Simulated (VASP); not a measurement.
## From an unnamed-code input to VASP: BaScO₂F (strained database structure)

Unnamed-code input

```yaml
crystal:
  lattice:
    - [4.33967688, 0.0, 0.0]
    - [0.0, 4.33967688, 0.0]
    - [0.0, 0.0, 4.3372544223]
  atoms:
    - { symbol: Ba, position: [0.5, 0.5, 0.5] }
    - { symbol: Sc, position: [0.0, 0.0, 0.0] }
    - { symbol: O, position: [0.5, 0.0, 0.0] }
    - { symbol: O, position: [0.0, 0.5, 0.0] }
    - { symbol: F, position: [0.0, 0.0, 0.5] }
kpoints:
  mp_grid: { grid: [6, 6, 6] }
  band_path:
    path:
      - [0.0, 0.0, 0.0]
      - [0.0, 0.5, 0.0]
      - [0.5, 0.5, 0.0]
      - [0.0, 0.0, 0.5]
      - [0.0, 0.5, 0.5]
      - [0.5, 0.5, 0.5]
    npoints: 1
hamiltonian:
  xc: pbe
scf:
  occupations: { method: fermi_dirac, width: 0.02 }
  n_extra_bands: 5
output:
  forces: true
  stress: true
  eigenvalues: true
```

Task: Write VASP inputs for this cell and level of theory.

Result: 

INCAR

```
LCHARG = .FALSE.
LWAVE = .FALSE.
EDIFF = 1E-7
NELM = 120
SIGMA = 0.02
ISMEAR = -1
NSW = 0
GGA = PE
LASPH = .TRUE.
LREAL = .FALSE.
ENCUT = 520
IBRION = -1
ISIF = 2
PREC = Accurate
NBANDS = 28
```

KPOINTS

```
KPOINTS created by Atomic Simulation Environment
0
Gamma
6 6 6
0 0 0
```

KPOINTS_OPT

```
special points
6
Reciprocal
0.0000000000 0.0000000000 0.0000000000 1
0.0000000000 0.5000000000 0.0000000000 1
0.5000000000 0.5000000000 0.0000000000 1
0.0000000000 0.0000000000 0.5000000000 1
0.0000000000 0.5000000000 0.5000000000 1
0.5000000000 0.5000000000 0.5000000000 1
```

POSCAR

```
Ba Sc O  F
 1.0000000000000000
     4.3396768799999998    0.0000000000000000    0.0000000000000000
     0.0000000000000000    4.3396768799999998    0.0000000000000000
     0.0000000000000000    0.0000000000000000    4.3372544223000000
 Ba  Sc  O   F
   1   1   2   1
Cartesian
  2.1698384399999999  2.1698384399999999  2.1686272111500005
  0.0000000000000000  0.0000000000000000  0.0000000000000000
  2.1698384399999999  0.0000000000000000  0.0000000000000000
  0.0000000000000000  2.1698384399999999  0.0000000000000000
  0.0000000000000000  0.0000000000000000  2.1686272111500005
```

VASP ran with the recommended PBE PAW datasets (40 valence electrons in the cell). Other inputs would serve too.

```csv
,unnamed code,VASP
gap between bands v and c,2.83 eV,2.78 eV
least direct gap,3.23 eV,3.18 eV
pressure,-9.4 GPa,-8.6 GPa
```

The two codes use different PAW datasets and cutoffs. VASP's cell holds 40 valence electrons and the unnamed code's 40. The unnamed code's stress includes a Pulay correction; VASP's doesn't.

The PBE single point behind this (5 atoms in its input) took 79 s (wall time) on one MPI rank of Intel Xeon Platinum 8488C. The command was `mpirun -np 1 vasp_std`. The host was shared with other jobs.
